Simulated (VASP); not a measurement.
# The defect V_F in a supercell of BaLiF3 (Pm-3m), part 8 of 10

Wanted: what the defect V_F costs in BaLiF3 (Pm-3m) and how the lattice relaxes round it. The start is a computed cell from the Materials Project.

VASP 6.6.1, plane waves and PAW; the level of theory is named at each step.

So far. Step 6 (Relaxing the defect, spin collinear, charge 0): The 2 first neighbours (Li) lie 1.99 Å from the site in the perfect crystal and 2.07 Å on average after the relaxation (+3.9 %).

### Step 8. Relaxing the defect, charge -1

This step: PBEsol; plane waves and PAW (Ba_sv, Li, F) (VASP 6.6.1).

This cell carries charge -1, set by NELECT and balanced by a uniform background.

INCAR reads:

```
SYSTEM = Ba16Li16F47
PREC = Normal
ENCUT = 400
EDIFF = 1E-05
NELM = 120
ISMEAR = 0
SIGMA = 0.05
LREAL = Auto
ALGO = Fast
GGA = PS
NELECT = 506
LORBIT = 11
LWAVE = True
LCHARG = .FALSE.
IBRION = 2
NSW = 50
ISIF = 2
EDIFFG = -0.03
POTIM = 0.4
MAXMIX = 40
ISYM = 0
```

POSCAR reads:

```
Ba16Li16F47
1.0
    0.0000000000      7.9580605452      7.9580605452
    7.9580605452      0.0000000000      7.9580605452
    7.9580605452      7.9580605452      0.0000000000
Ba Li F
16 16 47
Direct
    0.0000000000      0.0000000000      0.0000000000
    0.2500000000      0.2500000000      0.2500000000
    0.0000000000      0.0000000000      0.5000000000
    0.2486183700      0.2538812200      0.7538195400
    0.0000000000      0.5000000000      0.0000000000
    0.2500000000      0.7500000000      0.2500000000
    0.0000000000      0.5000000000      0.5000000000
    0.2500000000      0.7500000000      0.7500000000
    0.4896051600      0.0010977400      0.0046471400
    0.7500000000      0.2500000000      0.2500000000
    0.5000000000      0.0000000000      0.5000000000
    0.7540284200      0.2521061100      0.7444993100
    0.5000000000      0.5000000000      0.0000000000
    0.7500000000      0.7500000000      0.2500000000
    0.4940957800      0.5047880500      0.5022506400
    0.7500000000      0.7500000000      0.7500000000
    0.1250000000      0.1250000000      0.1250000000
    0.3750000000      0.3750000000      0.3750000000
    0.1250000000      0.1250000000      0.6250000000
    0.3711933100      0.3762310900      0.8741798700
    0.1250000000      0.6250000000      0.1250000000
    0.3750000000      0.8750000000      0.3750000000
    0.1250000000      0.6250000000      0.6250000000
    0.3750000000      0.8750000000      0.8750000000
    0.6250000000      0.1250000000      0.1250000000
    0.8750000000      0.3750000000      0.3750000000
    0.6234879200      0.1184529800      0.6271155200
    0.8750000000      0.3750000000      0.8750000000
    0.6250000000      0.6250000000      0.1250000000
    0.8750000000      0.8750000000      0.3750000000
    0.6250000000      0.6250000000      0.6250000000
    0.8750000000      0.8750000000      0.8750000000
    0.0000000000      0.2500000000      0.2500000000
    0.2500000000      0.0000000000      0.0000000000
    0.0000000000      0.0000000000      0.2500000000
    0.2548561900      0.2489389200      0.0000221200
    0.0000000000      0.2500000000      0.0000000000
    0.2500000000      0.0000000000      0.2500000000
    0.0000000000      0.2500000000      0.7500000000
    0.2500000000      0.0000000000      0.5000000000
    0.0000000000      0.0000000000      0.7500000000
    0.2500000000      0.2500000000      0.5000000000
    0.0000000000      0.2500000000      0.5000000000
    0.2500000000      0.0000000000      0.7500000000
    0.0000000000      0.7500000000      0.2500000000
    0.2500000000      0.5000000000      0.0000000000
    0.0000000000      0.5000000000      0.2500000000
    0.2500000000      0.7500000000      0.0000000000
    0.0000000000      0.7500000000      0.0000000000
    0.2500000000      0.5000000000      0.2500000000
    0.0000000000      0.7500000000      0.7500000000
    0.2500000000      0.5000000000      0.5000000000
    0.0000000000      0.5000000000      0.7500000000
    0.2500000000      0.7500000000      0.5000000000
    0.0000000000      0.7500000000      0.5000000000
    0.2484213300      0.5040889200      0.7476812400
    0.5000000000      0.2500000000      0.2500000000
    0.7500000000      0.0000000000      0.0000000000
    0.5000000000      0.0000000000      0.2500000000
    0.7500000000      0.2500000000      0.0000000000
    0.4978117900      0.2513266900      0.0006016800
    0.7500000000      0.0000000000      0.2500000000
    0.7500000000      0.0000000000      0.5000000000
    0.5028612200      0.9979272900      0.7545745400
    0.7507425200      0.2489841800      0.4987825700
    0.5000663500      0.2505894600      0.4998204500
    0.7536297900      0.9942035800      0.7494977100
    0.5000000000      0.7500000000      0.2500000000
    0.7500000000      0.5000000000      0.0000000000
    0.5000000000      0.5000000000      0.2500000000
    0.7500000000      0.7500000000      0.0000000000
    0.5000000000      0.7500000000      0.0000000000
    0.7500000000      0.5000000000      0.2500000000
    0.5000000000      0.7500000000      0.7500000000
    0.7500000000      0.5000000000      0.5000000000
    0.4995868500      0.5023688500      0.7456463200
    0.7500000000      0.7500000000      0.5000000000
    0.5000000000      0.7500000000      0.5000000000
    0.7500000000      0.5000000000      0.7500000000
```

KPOINTS reads:

```
Automatic mesh
0
Gamma
1 1 1
0 0 0
```

Potentials, in the order of the species: Ba_sv, Li and F (PBE family, release 64).

On the command line:

```
$ export OMP_NUM_THREADS=5
$ mpirun -np 1 vasp_gam
```

The program printed:

```text
[... set-up lines as in an earlier step ...]
 entering main loop
       N       E                     dE             d eps       ncg     rms          rms(c)
DAV:   1     0.572226835301E+04    0.57223E+04   -0.26274E+05   614   0.138E+03
DAV:   2     0.133368000701E+03   -0.55889E+04   -0.53459E+04   876   0.387E+02
DAV:   3    -0.434543807279E+03   -0.56791E+03   -0.56369E+03   652   0.128E+02
DAV:   4    -0.452239375763E+03   -0.17696E+02   -0.17627E+02   796   0.217E+01
DAV:   5    -0.452738079743E+03   -0.49870E+00   -0.49853E+00   908   0.346E+00BRMIX: very serious problems
 the old and the new charge density differ
 old charge density:   505.00000 new  505.99972
    0.319E+01
RMM:   6    -0.426071141004E+03    0.26667E+02   -0.10833E+02   607   0.162E+01    0.155E+01
RMM:   7    -0.425863621321E+03    0.20752E+00   -0.14293E+01   658   0.437E+00    0.101E+01
RMM:   8    -0.425554313975E+03    0.30931E+00   -0.35075E+00   648   0.359E+00    0.133E+00
RMM:   9    -0.425622500038E+03   -0.68186E-01   -0.11112E+00   741   0.121E+00    0.905E-01
RMM:  10    -0.425636549911E+03   -0.14050E-01   -0.14399E-01   816   0.457E-01    0.480E-01
RMM:  11    -0.425646502946E+03   -0.99530E-02   -0.49054E-02   737   0.314E-01    0.379E-01
RMM:  12    -0.425646928561E+03   -0.42561E-03   -0.17081E-02   826   0.137E-01    0.939E-02
RMM:  13    -0.425647477895E+03   -0.54933E-03   -0.65569E-03   829   0.842E-02    0.508E-02
RMM:  14    -0.425647704599E+03   -0.22670E-03   -0.22491E-03   872   0.524E-02    0.362E-02
RMM:  15    -0.425647785683E+03   -0.81085E-04   -0.94469E-04   813   0.296E-02    0.167E-02
RMM:  16    -0.425647820255E+03   -0.34572E-04   -0.34978E-04   642   0.159E-02    0.150E-02
RMM:  17    -0.425647831729E+03   -0.11474E-04   -0.13163E-04   615   0.126E-02    0.777E-03
RMM:  18    -0.425647837268E+03   -0.55384E-05   -0.55908E-05   520   0.662E-03
   1 F= -.42564784E+03 E0= -.42564784E+03  d E =-.425648E+03
 curvature:   0.00 expect dE= 0.000E+00 dE for cont linesearch  0.000E+00
 trial: gam= 0.00000 g(F)=  0.112E+00 g(S)=  0.000E+00 ort = 0.000E+00 (trialstep = 0.100E+01)
 search vector abs. value=  0.112E+00
 bond charge predicted
       N       E                     dE             d eps       ncg     rms          rms(c)
DAV:   1    -0.425709196252E+03   -0.61365E-01   -0.13763E+01   692   0.805E+00    0.658E-01
RMM:   2    -0.425745043226E+03   -0.35847E-01   -0.39462E-01   607   0.121E+00    0.576E-01
RMM:   3    -0.425741278305E+03    0.37649E-02   -0.49783E-02   608   0.391E-01    0.267E-01
RMM:   4    -0.425741209640E+03    0.68665E-04   -0.13688E-02   630   0.187E-01    0.173E-01
RMM:   5    -0.425741161557E+03    0.48082E-04   -0.35683E-03   693   0.879E-02    0.554E-02
RMM:   6    -0.425741269529E+03   -0.10797E-03   -0.11169E-03   895   0.383E-02    0.492E-02
RMM:   7    -0.425741266863E+03    0.26657E-05   -0.38711E-04   724   0.257E-02    0.206E-02
RMM:   8    -0.425741274287E+03   -0.74235E-05   -0.10792E-04   597   0.116E-02    0.119E-02
RMM:   9    -0.425741277771E+03   -0.34847E-05   -0.31543E-05   409   0.653E-03
   2 F= -.42574128E+03 E0= -.42574128E+03  d E =-.934405E-01
[...]
3 F= -.42581831E+03 E0= -.42581831E+03  d E =-.170471E+00
[...]
4 F= -.42583750E+03 E0= -.42583750E+03  d E =-.191863E-01
[...]
5 F= -.42584652E+03 E0= -.42584652E+03  d E =-.282149E-01
[...]
6 F= -.42585094E+03 E0= -.42585094E+03  d E =-.441345E-02
[...]
7 F= -.42585269E+03 E0= -.42585269E+03  d E =-.616615E-02
 curvature:  -2.32 expect dE=-0.191E-02 dE for cont linesearch -0.373E-06
 trial: gam= 0.25673 g(F)=  0.825E-03 g(S)=  0.000E+00 ort =-0.248E-04 (trialstep = 0.221E+01)
 search vector abs. value=  0.106E-02
 bond charge predicted
       N       E                     dE             d eps       ncg     rms          rms(c)
DAV:   1    -0.425852406872E+03    0.28077E-03   -0.85084E-01   620   0.204E+00    0.131E-01
RMM:   2    -0.425854223134E+03   -0.18163E-02   -0.18732E-02   607   0.284E-01    0.901E-02
RMM:   3    -0.425854186207E+03    0.36926E-04   -0.11444E-03   619   0.694E-02    0.796E-02
RMM:   4    -0.425854087669E+03    0.98538E-04   -0.52380E-04   625   0.349E-02    0.429E-02
RMM:   5    -0.425854078160E+03    0.95088E-05   -0.14195E-04   696   0.155E-02    0.303E-02
RMM:   6    -0.425854070212E+03    0.79487E-05   -0.30532E-05   408   0.712E-03
   8 F= -.42585407E+03 E0= -.42585407E+03  d E =-.138043E-02
 trial-energy change:   -0.001380  1 .order   -0.001366   -0.001805   -0.000928
 step:   4.5389(harm=  4.5389)  dis= 0.00587  next Energy=  -425.854547 (dE=-0.186E-02)
 reached required accuracy - stopping structural energy minimisation
 writing wavefunctions
```

The job ended after 2 min (1 × NVIDIA H100 80GB HBM3, 81559 MiB with 1 MPI rank of AMD EPYC 7R13 (Zen 3), card shared with another run, shared host; peak memory 1.9 GiB).

From OUTCAR (step 8):

```text
NELECT = 506

 ion  position               nearest neighbor table
   1  0.000  0.000  0.000-  34 2.81  35 2.81  37 2.81  39 2.81  41 2.81  44 2.81  45 2.81  48 2.81
                            49 2.81  58 2.81  60 2.81  62 2.81  25 3.45  28 3.45  30 3.45  32 3.45
   2  0.250  0.250  0.250-  36 2.79  61 2.80  38 2.81  40 2.81  42 2.81  43 2.81  46 2.81  47 2.81
                            50 2.81  57 2.81  59 2.81  33 2.81  25 3.45  26 3.45  17 3.45  18 3.45
   3  0.000  0.000  0.500-  67 2.79  65 2.80  38 2.81  40 2.81  41 2.81  43 2.81  51 2.81  54 2.81
                            55 2.81  63 2.81  33 2.81  35 2.81  30 3.45  32 3.45  17 3.45  19 3.45
   4  0.249  0.254  0.754-  36 2.78  56 2.78  53 2.78  37 2.78  52 2.81  34 2.81  39 2.84  66 2.84
                            42 2.87  64 2.87  44 2.87  20 3.36  23 3.41  17 3.41  28 3.43  27 3.45
   5  0.000  0.500  0.000-  33 2.81  37 2.81  46 2.81  47 2.81  49 2.81  51 2.81  53 2.81  69 2.81
                            71 2.81  73 2.81  56 2.82  36 2.85  20 3.41  29 3.45  32 3.45  17 3.45
   6  0.250  0.750  0.250-  34 2.81  35 2.81  38 2.81  45 2.81  48 2.81  50 2.81  52 2.81  54 2.81
                            55 2.81  68 2.81  70 2.81  72 2.81  23 3.45  24 3.45  29 3.45  30 3.45
   7  0.000  0.500  0.500-  39 2.81  42 2.81  43 2.81  45 2.81  47 2.81  50 2.81  52 2.81  53 2.81
                            55 2.81  75 2.81  77 2.81  79 2.81  26 3.45  28 3.45  30 3.45  31 3.45
   8  0.250  0.750  0.750-  56 2.79  76 2.80  44 2.81  46 2.81  48 2.81  49 2.81  51 2.81  54 2.81
                            40 2.81  74 2.81  41 2.81  78 2.81  20 3.43  31 3.45  32 3.45  19 3.45
   9  0.490  0.001  0.005-  36 2.72  34 2.73  38 2.73  64 2.76  72 2.80  68 2.80  59 2.82  61 2.84
                            71 2.88  58 2.90  67 2.92  17 3.35  24 3.40  22 3.40  20 3.45  29 3.46
  10  0.750  0.250  0.250-  65 2.80  66 2.81  37 2.81  57 2.81  60 2.81  62 2.81  63 2.81  33 2.81
                            35 2.81  69 2.81  70 2.81  73 2.81  29 3.45  30 3.45  17 3.45  18 3.45
  11  0.500  0.000  0.500-  40 2.81  42 2.81  44 2.81  57 2.81  59 2.81  62 2.81  63 2.81  74 2.81
                            77 2.81  78 2.81  66 2.82  64 2.87  27 3.39  30 3.45  31 3.45  19 3.45
  12  0.754  0.252  0.744-  43 2.76  75 2.77  39 2.79  79 2.80  65 2.80  41 2.80  76 2.84  60 2.84
                            58 2.86  67 2.88  61 2.88  26 3.40  19 3.41  31 3.43  28 3.44  32 3.47
  13  0.500  0.500  0.000-  61 2.81  48 2.81  50 2.81  57 2.81  60 2.81  46 2.81  69 2.81  70 2.81
[...]
78  0.500  0.750  0.500-  22 1.99  31 1.99  15 2.78   8 2.81  11 2.81  14 2.81
  79  0.750  0.500  0.750-  28 1.99  31 1.99  12 2.80  16 2.81   7 2.81  13 2.81

   k-points           NKPTS =      1   k-points in BZ     NKDIM =      1   number of bands    NBANDS=    303

 E-fermi :   5.5274

 k-point     1 :       0.0000    0.0000    0.0000
  band No.  band energies     occupation
    ...
    249      -0.8882      2.00000
    250      -0.7727      2.00000
    251      -0.7715      2.00000
    252      -0.7699      2.00000
    253       5.2351      2.00000
    254       5.8105      0.00000
    255       5.9620      0.00000
    256       7.1334      0.00000
    257       7.1336      0.00000
    258       7.2403      0.00000
    ...

  Total      -45.5688029    -44.8525362    -44.8743542      0.2868723      0.3097096      0.3021235
  in kB      -72.4313350    -71.2928335    -71.3275130      0.4559818      0.4922815      0.4802235
  external PRESSURE =     -71.6838938 kB  Pullay stress =       0.0000000 kB

 POSITION                                       TOTAL-FORCE (eV/Angst)
 -----------------------------------------------------------------------------------
      7.96001     15.89943      7.97337        -0.001569      0.004988     -0.002250
      3.97055      3.97858      3.97920        -0.013351     -0.000401      0.001394
      3.98917     11.93821      7.95904         0.004048     -0.013459     -0.006337
      7.96010      7.99055      4.00974         0.000470     -0.000744     -0.001115
     11.92776      7.95792      3.97948        -0.002976     -0.001389     -0.010616
      7.95700      3.99158      7.97072         0.014716      0.000401     -0.001554
      7.95774     11.95060     11.92113         0.006134      0.001253      0.003017
     11.92877      7.95493      7.95839        -0.010020      0.011703      0.008197
      7.95961     11.90667      4.00897         0.005788     -0.002627      0.000092
      3.99109      7.95604      7.95546        -0.001022      0.013338      0.009386
      3.99081      7.95827      3.97880         0.003403      0.000788     -0.006006
      7.95559     11.90259      7.92495         0.009134      0.002840      0.008256
     11.92553     11.93631      7.95844        -0.006918     -0.006797     -0.003340
      7.95997      7.94366     11.92360        -0.005692     -0.006765     -0.006460
      7.95654      7.98788      7.92531         0.009825      0.004780      0.005574
     11.94680     11.93963     11.93235         0.004963     -0.009390      0.012408
      2.00035      1.98817      1.98367        -0.003096      0.002105      0.004215
      5.96303      5.96598      5.96725        -0.002787     -0.001424     -0.000586
      5.98436      5.96917      1.99220        -0.004033     -0.000327     -0.004446
      9.93583      9.94336      5.97040         0.015354      0.006575     -0.002194
      5.97401      1.98774      5.96925         0.012300     -0.000079      0.001288
      9.93550      5.96717      9.94703        -0.000017      0.000268      0.003296
      9.95806      5.96230      5.96883        -0.008665      0.005012     -0.003459
     13.92231      9.95004      9.94241        -0.005695     -0.005632      0.003039
[...]
-----------------------------------------------------------------------------------
    total drift:                               -0.000702     -0.013308     -0.005508

  FREE ENERGIE OF THE ION-ELECTRON SYSTEM (eV)
  ---------------------------------------------------
  free  energy   TOTEN  =      -425.8540702117 eV

  energy  without entropy=     -425.8540702117  energy(sigma->0) =     -425.85407021

[... 5 parts as in an earlier step ...]

[... 3 further parts left out ...]
```

The steps of the relaxation:

| step | energy less that of the first step (eV) | largest force (eV/Å) |
| --- | --- | --- |
| 1 | 0.0000 | 0.7457 |
| 2 | -0.0934 | 0.5019 |
| 3 | -0.1705 | 0.1717 |
| 4 | -0.1897 | 0.1058 |
| 5 | -0.1987 | 0.0822 |
| 6 | -0.2031 | 0.0436 |
| 7 | -0.2049 | 0.0414 |
| 8 | -0.2062 | 0.0221 |

The atoms that moved most (Å):

| atom | dx | dy | dz | length |
| --- | --- | --- | --- | --- |
| Ba9 | -0.044 | 0.015 | 0.104 | 0.114 |
| Ba12 | 0.025 | -0.023 | -0.082 | 0.089 |
| Ba15 | -0.058 | 0.059 | -0.024 | 0.086 |
| F64 | -0.061 | -0.051 | -0.019 | 0.082 |
| F36 | 0.055 | -0.039 | -0.040 | 0.079 |
| Li27 | 0.046 | -0.001 | 0.058 | 0.074 |
| F76 | 0.059 | 0.031 | -0.005 | 0.067 |
| Ba4 | -0.059 | 0.013 | 0.011 | 0.062 |

Numbers from this step:

```yaml
electronic_cycles: 70
electrons: 506
free_energy_toten: -425.8541 eV
fermi_energy: 5.527 eV
```

The run ended after 8 ionic steps, 0.206 eV below its first step, once the forces on the free atoms met EDIFFG = -0.03.

The 2 first neighbours (Li) lie 1.99 Å from the site in the perfect crystal and 1.98 Å on average after the relaxation (-0.6 %).

(Part 8 of 10 ends here.)

[Lines on the potential files, build, host, timing and source positions are cut from VASP's logs without a mark.]

[Logs are printed without paths, hosts, clocks, repeated set-up lines and the standing remarks that a program may print on its own settings, such as how far it seeks lower states.]

[Hosts, paths, dates, database ids (printed as entryN), source tags and the programs' standing remarks are cut or masked in the printed files.]

[In band tables of VASP the shares of atoms and orbitals are scaled to a sum of 1 inside the atoms' spheres.]

[Runs that stopped without an error message from VASP are left out.]
